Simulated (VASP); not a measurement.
# ScAg3 (Fm-3m) in VASP: a series of runs, part 2 of 2

VASP 6.6.1. The steps go on from the part before.

**3. Single point, PBEsol**

Contents of INCAR:

```
SYSTEM = ScAg3
  PREC = Accurate
  ENCUT = 500
  EDIFF = 1E-6
  ISMEAR = 0
  SIGMA = 0.2
  LREAL = .FALSE.
  LASPH = .TRUE.
  NELM = 120
  ALGO = Normal
  ISIF = 2
  LWAVE = .FALSE.
  LCHARG = .FALSE.
  GGA = PS
  NBANDS = 30
  GGA_COMPAT = .FALSE.
```

Contents of KPOINTS:

```
Automatic mesh
0
G
  6 6 6
  0 0 0
```

Contents of POSCAR:

```
ScAg3
1.0
    0.0000000000      3.3198800000      3.3198800000
    3.3198800000      0.0000000000      3.3198800000
    3.3198800000      3.3198800000      0.0000000000
Sc Ag
1 3
Direct
    0.0000000000      0.0000000000      0.0000000000
    0.2500000000      0.2500000000      0.2500000000
    0.7500000000      0.7500000000      0.7500000000
    0.5000000000      0.5000000000      0.5000000000
```

Potentials or basis: VASP PAW PBE potentials, release 64 (Sc_sv, Ag).

The run is started by

```bash
$ cat potpaw_PBE.64/Sc_sv/POTCAR potpaw_PBE.64/Ag/POTCAR > POTCAR
$ mpirun -np 1 vasp_std > vasp.out
```

OUTCAR:

```text
SYSTEM = ScAg3
   PREC = Accurate
   ENCUT = 500
   EDIFF = 1E-6
   ISMEAR = 0
   LREAL = .FALSE.
   LASPH = .TRUE.
   NELM = 120
   ISIF = 2
   GGA = PS

 ion  position               nearest neighbor table
   1  0.000  0.000  0.000-   2 2.88   3 2.88   3 2.88   3 2.88   3 2.88   2 2.88   2 2.88   2 2.88
                             4 3.32   4 3.32   4 3.32   4 3.32   4 3.32   4 3.32
   2  0.250  0.250  0.250-   1 2.88   4 2.88   1 2.88   1 2.88   1 2.88   4 2.88   4 2.88   4 2.88
                             3 3.32   3 3.32   3 3.32   3 3.32   3 3.32   3 3.32
   3  0.750  0.750  0.750-   1 2.88   4 2.88   4 2.88   4 2.88   4 2.88   1 2.88   1 2.88   1 2.88
                             2 3.32   2 3.32   2 3.32   2 3.32   2 3.32   2 3.32
   4  0.500  0.500  0.500-   2 2.88   3 2.88   2 2.88   2 2.88   2 2.88   3 2.88   3 2.88   3 2.88
                             1 3.32   1 3.32   1 3.32   1 3.32   1 3.32   1 3.32

  LATTYP: Found a face centered cubic cell.
 ALAT       =     6.6397600000

  Lattice vectors:

 A1 = (   0.0000000000,   3.3198800000,   3.3198800000)
 A2 = (   3.3198800000,   0.0000000000,   3.3198800000)
 A3 = (   3.3198800000,   3.3198800000,   0.0000000000)

Analysis of symmetry for initial positions (statically):
=====================================================================
 Subroutine PRICEL returns:
 Original cell was already a primitive cell.

 Routine SETGRP: Setting up the symmetry group for a
 face centered cubic supercell.

 Subroutine GETGRP returns: Found 48 space group operations
 (whereof 48 operations were pure point group operations)
 out of a pool of 48 trial point group operations.

The static configuration has the point symmetry O_h .

Analysis of symmetry for dynamics (positions and initial velocities):
=====================================================================
 Subroutine PRICEL returns:
 Original cell was already a primitive cell.

 Routine SETGRP: Setting up the symmetry group for a
 face centered cubic supercell.

 Subroutine GETGRP returns: Found 48 space group operations
 (whereof 48 operations were pure point group operations)
 out of a pool of 48 trial point group operations.
[... 118 lines left out ...]
  Fermi-wavevector in a.u.,A,eV,Ry     =   1.381741  2.611112 25.976358  1.909208
  Thomas-Fermi vector in A             =   2.506497
   LORBIT       =      0    0 simple, 1 ext, 2 COOP (PROOUT), +10 PAW based schemes
   GGA     = PS    functional components
   LHFCALC =     F    Hartree Fock is set to
   AEXX    =    0.0000 exact exchange contribution
   IVDW    =     0    specifies the selected vdW correction
   LEPSILON=     F    determine dielectric tensor
   LRPA    =     F    only Hartree local field effects (RPA)
 non-spin polarized calculation
 Gauss-broadening in eV      SIGMA  =   0.20
  energy-cutoff  :      500.00
  volume of cell :       73.18
 maximum number of plane-waves:      1874
 NGX is ok and might be reduce to    36
   NGX = 17   NGY = 17   NGZ = 17

 number of electron      44.0000015 magnetization

 Free energy of the ion-electron system (eV)
  ---------------------------------------------------
  ext. energy  EPLUGINS =         0.00000000
  ---------------------------------------------------
  free energy    TOTEN  =       -17.33962728 eV

  energy without entropy =      -17.28547589  energy(sigma->0) =      -17.31255159

 E-fermi :   7.2896     XC(G=0): -11.8401

 val. band max:        7.2668365679   @ k =   0.3333   0.3333   0.0000
 cond. band min:       7.2937284479   @ k =   0.5000   0.3333   0.0000
 fundamental gap:      0.0268918800
 Fermi energy:         7.2896130634

 k-point     1 :       0.0000    0.0000    0.0000
  band No.  band energies     occupation
      1     -42.6293      2.00000
      2     -21.3409      2.00000
      3     -21.3409      2.00000
      4     -21.3409      2.00000
      5      -0.1136      2.00000
      6       1.1954      2.00000
[... 517 lines left out ...]
     29      13.7338      0.00000
     30      13.7764      0.00000

------------------------ aborting loop because EDIFF is reached ----------------------------------------

  FORCE on cell =-STRESS in cart. coord.  units (eV):
  Direction    XX          YY          ZZ          XY          YZ          ZX
  --------------------------------------------------------------------------------------
  -------------------------------------------------------------------------------------
  Total       -1.4709920     -1.4709920     -1.4709920     -0.0000000     -0.0000000      0.0000000
  in kB      -32.2050333    -32.2050333    -32.2050333     -0.0000000     -0.0000000      0.0000000
  external PRESSURE =     -32.2050333 kB  Pullay stress =       0.0000000 kB

 VOLUME and BASIS-vectors are now :
 -----------------------------------------------------------------------------
  energy-cutoff  :      500.00
  volume of cell :       73.18
      direct lattice vectors                 reciprocal lattice vectors
     0.000000000  3.319880000  3.319880000    -0.150607853  0.150607853  0.150607853
     3.319880000  0.000000000  3.319880000     0.150607853 -0.150607853  0.150607853
     3.319880000  3.319880000  0.000000000     0.150607853  0.150607853 -0.150607853

 POSITION                                       TOTAL-FORCE (eV/Angst)
 -----------------------------------------------------------------------------------
      0.00000      0.00000      0.00000        -0.000000     -0.000000      0.000000
      1.65994      1.65994      1.65994        -0.000000     -0.000000     -0.000000
      4.97982      4.97982      4.97982         0.000000      0.000000      0.000000
      3.31988      3.31988      3.31988        -0.000000     -0.000000      0.000000
 -----------------------------------------------------------------------------------
    total drift:                                0.000000      0.000000      0.000000

  FREE ENERGIE OF THE ION-ELECTRON SYSTEM (eV)
  ---------------------------------------------------
  free  energy   TOTEN  =       -17.3396272837 eV

  energy  without entropy=      -17.2854758866  energy(sigma->0) =      -17.31255159
```

Run time: 83 s. Hardware: 1 thread of Intel Xeon 8259CL, shared host; peak memory 0.21 GiB.

What came out:

| Quantity | Value |
| --- | --- |
| Free energy | -17.3396 eV |
| Pressure | -3.2 GPa |
| Band gap on the k mesh | zero (band 22 reaches 7.91 eV, above the bottom of band 23 at 6.24 eV) |

Levels at points of the mesh, in eV from the Fermi level:
```
           k point  band 19  band 20  band 21  band 22  band 23  band 24  band 25  band 26
(0.00, 0.00, 0.00)    -3.80    -3.80     0.61     0.61     0.61     1.98     1.98     4.58
(0.50, 0.00, 0.00)    -3.62    -3.62    -2.73     0.32     0.32     1.69     1.73     1.73
(0.50, 0.50, 0.00)    -3.65    -2.69    -2.27    -0.15    -0.08    -0.08     1.73     1.81
```

Caveat: the PAW data sets were made with another functional, which shifts forces and pressure a little.

**4. Single point, PBEsol**

Contents of INCAR:

```
PREC     = Accurate       # precision mode
ENCUT    = 500            # plane-wave cutoff, eV
EDIFF    = 1E-6           # SCF threshold, eV
ISMEAR   = 0              # smearing method
SIGMA    = 0.1            # smearing width, eV
LREAL    = False          # projectors in reciprocal space
LASPH    = True           # aspherical terms in the spheres
NELM     = 120            # most SCF steps
ALGO     = Normal         # electronic algorithm
ISIF     = 2              # what is computed and relaxed
LWAVE    = False          # write WAVECAR
LCHARG   = False          # write CHGCAR
GGA      = PS             # functional
NBANDS   = 30             # bands
GGA_COMPAT= False
```

Contents of KPOINTS:

```
Automatic mesh
0
Gamma
  6 6 6
```

POSCAR is that of step 3.

Potentials or basis: VASP PAW PBE potentials, release 64 (Sc_sv, Ag).

The run is started by

```bash
$ cat potpaw_PBE.64/Sc_sv/POTCAR potpaw_PBE.64/Ag/POTCAR > POTCAR
$ mpirun -np 1 vasp_std > vasp.out
```

OUTCAR:

```text
PREC = Accurate
   ENCUT = 500
   EDIFF = 1E-6
   ISMEAR = 0
   LREAL = False
   LASPH = True
   NELM = 120
   ISIF = 2
   GGA = PS

 ion  position               nearest neighbor table
   1  0.000  0.000  0.000-   2 2.88   3 2.88   3 2.88   3 2.88   3 2.88   2 2.88   2 2.88   2 2.88
                             4 3.32   4 3.32   4 3.32   4 3.32   4 3.32   4 3.32
   2  0.250  0.250  0.250-   1 2.88   4 2.88   1 2.88   1 2.88   1 2.88   4 2.88   4 2.88   4 2.88
                             3 3.32   3 3.32   3 3.32   3 3.32   3 3.32   3 3.32
   3  0.750  0.750  0.750-   1 2.88   4 2.88   4 2.88   4 2.88   4 2.88   1 2.88   1 2.88   1 2.88
                             2 3.32   2 3.32   2 3.32   2 3.32   2 3.32   2 3.32
   4  0.500  0.500  0.500-   2 2.88   3 2.88   2 2.88   2 2.88   2 2.88   3 2.88   3 2.88   3 2.88
                             1 3.32   1 3.32   1 3.32   1 3.32   1 3.32   1 3.32

  LATTYP: Found a face centered cubic cell.
 ALAT       =     6.6397600000

  Lattice vectors:

 A1 = (   0.0000000000,   3.3198800000,   3.3198800000)
 A2 = (   3.3198800000,   0.0000000000,   3.3198800000)
 A3 = (   3.3198800000,   3.3198800000,   0.0000000000)

Analysis of symmetry for initial positions (statically):
=====================================================================
[... 172 lines left out ...]
 fundamental gap:      0.0286430011
 Fermi energy:         7.2810139209

 k-point     1 :       0.0000    0.0000    0.0000
  band No.  band energies     occupation
      1     -42.6441      2.00000
      2     -21.3548      2.00000
      3     -21.3548      2.00000
      4     -21.3548      2.00000
      5      -0.1131      2.00000
      6       1.1977      2.00000
[... 517 lines left out ...]
     29      13.7328      0.00000
     30      13.7724      0.00000

------------------------ aborting loop because EDIFF is reached ----------------------------------------

  FORCE on cell =-STRESS in cart. coord.  units (eV):
  Direction    XX          YY          ZZ          XY          YZ          ZX
  --------------------------------------------------------------------------------------
  -------------------------------------------------------------------------------------
  Total       -1.4668576     -1.4668576     -1.4668576      0.0000000      0.0000000     -0.0000000
  in kB      -32.1145166    -32.1145166    -32.1145166      0.0000000      0.0000000     -0.0000000
  external PRESSURE =     -32.1145166 kB  Pullay stress =       0.0000000 kB

 VOLUME and BASIS-vectors are now :
 -----------------------------------------------------------------------------
  energy-cutoff  :      500.00
  volume of cell :       73.18
      direct lattice vectors                 reciprocal lattice vectors
     0.000000000  3.319880000  3.319880000    -0.150607853  0.150607853  0.150607853
     3.319880000  0.000000000  3.319880000     0.150607853 -0.150607853  0.150607853
     3.319880000  3.319880000  0.000000000     0.150607853  0.150607853 -0.150607853

 POSITION                                       TOTAL-FORCE (eV/Angst)
 -----------------------------------------------------------------------------------
      0.00000      0.00000      0.00000        -0.000000     -0.000000     -0.000000
      1.65994      1.65994      1.65994        -0.000000     -0.000000     -0.000000
      4.97982      4.97982      4.97982         0.000000      0.000000      0.000000
      3.31988      3.31988      3.31988        -0.000000     -0.000000     -0.000000
 -----------------------------------------------------------------------------------
    total drift:                                0.000000      0.000000      0.000000

  FREE ENERGIE OF THE ION-ELECTRON SYSTEM (eV)
  ---------------------------------------------------
  free  energy   TOTEN  =       -17.3194368172 eV

  energy  without entropy=      -17.3056431252  energy(sigma->0) =      -17.31253997
```

OSZICAR:

```text
N       E                     dE             d eps       ncg     rms          rms(c)
DAV:   1     0.385524970934E+03    0.38552E+03   -0.20261E+04   960   0.148E+03
DAV:   2     0.454335378555E+01   -0.38098E+03   -0.36527E+03   966   0.413E+02
DAV:   3    -0.191136635572E+02   -0.23657E+02   -0.21855E+02  1352   0.100E+02
DAV:   4    -0.197994828709E+02   -0.68582E+00   -0.68315E+00  1336   0.181E+01
DAV:   5    -0.198045508696E+02   -0.50680E-02   -0.50678E-02  1150   0.132E+00    0.111E+01
DAV:   6    -0.174918518259E+02    0.23127E+01   -0.60966E+00  1236   0.211E+01    0.503E+00
DAV:   7    -0.173504258189E+02    0.14143E+00   -0.43867E-01  1432   0.667E+00    0.248E+00
DAV:   8    -0.173280774743E+02    0.22348E-01   -0.51130E-02  1320   0.289E+00    0.176E+00
DAV:   9    -0.173196457938E+02    0.84317E-02   -0.66351E-03  1026   0.627E-01    0.125E-01
DAV:  10    -0.173194300306E+02    0.21576E-03   -0.79951E-04  1364   0.342E-01    0.372E-02
DAV:  11    -0.173194363211E+02   -0.62904E-05   -0.46367E-05  1238   0.524E-02    0.132E-02
DAV:  12    -0.173194368172E+02   -0.49619E-06   -0.52353E-06  1144   0.287E-02
   1 F= -.17319437E+02 E0= -.17312540E+02  d E =-.137937E-01
```

stdout:

```text
POSCAR found type information on POSCAR ScAg
 POSCAR found :  2 types and       4 ions
 scaLAPACK will be used
 -----------------------------------------------------------------------------
|                                                                             |
|                                                                             |
|     You enforced a specific xc type in the INCAR file but a different       |
|     I HOPE YOU KNOW WHAT YOU ARE DOING!                                     |
|                                                                             |
 -----------------------------------------------------------------------------

 LDA part: xc-table for (Slater+PW92), standard interpolation
 POSCAR, INCAR and KPOINTS ok, starting setup
 FFT: planning ... GRIDC
 FFT: planning ... GRID_SOFT
 FFT: planning ... GRID
 WAVECAR not read
 entering main loop
```

Wall time 92 s (1 thread of Intel Xeon 8259CL, shared host); peak memory 0.21 GiB.

Results:

```yaml
Free_energy: -17.3194 eV
Pressure: -3.2 GPa
Band_gap_on_the_k_mesh: zero (band 22 reaches 7.90 eV, above the bottom of band 23 at 6.23 eV)
```

Caveat: the PAW data sets were made with another functional, which shifts forces and pressure a little.

**5. Single point, PBEsol**

Changes to INCAR since step 4:

```diff
@@ -4,3 +4,3 @@
 ISMEAR   = 0              # smearing method
-SIGMA    = 0.1            # smearing width, eV
+SIGMA    = 0.05           # smearing width, eV
 LREAL    = False          # projectors in reciprocal space
@@ -11,4 +11,6 @@
 LWAVE    = False          # write WAVECAR
-LCHARG   = False          # write CHGCAR
+LCHARG   = True           # write CHGCAR
 GGA      = PS             # functional
+LELF     = True           # ELF
+LVHAR    = True         
 NBANDS   = 30             # bands
```

Contents of KPOINTS:

```
regular mesh
0
Gamma
  6 6 6
```

POSCAR is that of step 4.

The run is started by

```bash
$ cat potpaw_PBE.64/Sc_sv/POTCAR potpaw_PBE.64/Ag/POTCAR > POTCAR
$ mpirun -np 1 vasp_std > vasp.out
```

It took 90 s on 1 thread of Intel Xeon 8259CL, shared host; peak memory 0.21 GiB.

It converged, with:

* Free energy: -17.3139 eV
* Pressure: -3.2 GPa
* Band gap on the k mesh: zero (band 22 reaches 7.90 eV, above the bottom of band 23 at 6.23 eV)

Levels at points of the mesh, in eV from the Fermi level:
| k point | band 20 | band 21 | band 22 | band 23 | band 24 | band 25 |
| --- | --- | --- | --- | --- | --- | --- |
| (0.00, 0.00, 0.00) | -3.78 | 0.62 | 0.62 | 0.62 | 1.99 | 1.99 |
| (0.50, 0.00, 0.00) | -3.60 | -2.71 | 0.33 | 0.33 | 1.70 | 1.73 |
| (0.50, 0.50, 0.00) | -2.67 | -2.25 | -0.14 | -0.07 | -0.07 | 1.73 |

Caveat: the PAW data sets were made with another functional, which shifts forces and pressure a little.

**6. The runs side by side**

| smearing | gap on the mesh (eV) | pressure (GPa) |
| --- | --- | --- |
| gaussian 0.3 eV | none | -3.2 |
| gaussian 0.2 eV | none | -3.2 |
| gaussian 0.1 eV | none | -3.2 |
| gaussian 0.05 eV | none | -3.2 |

Alike in all rows: task single point; level PBEsol; potentials or basis VASP PAW PBE potentials, release 64 (Sc_sv, Ag); no spin polarisation; cell as given; k mesh 6 × 6 × 6; cutoff (eV) 500.

Every run on the cell as given and a fine mesh finds a metal.

Caveats: the PAW data sets were made with another functional, which shifts forces and pressure a little.

Total energies depend on the potentials used, so only differences within one code and one set of settings carry meaning.
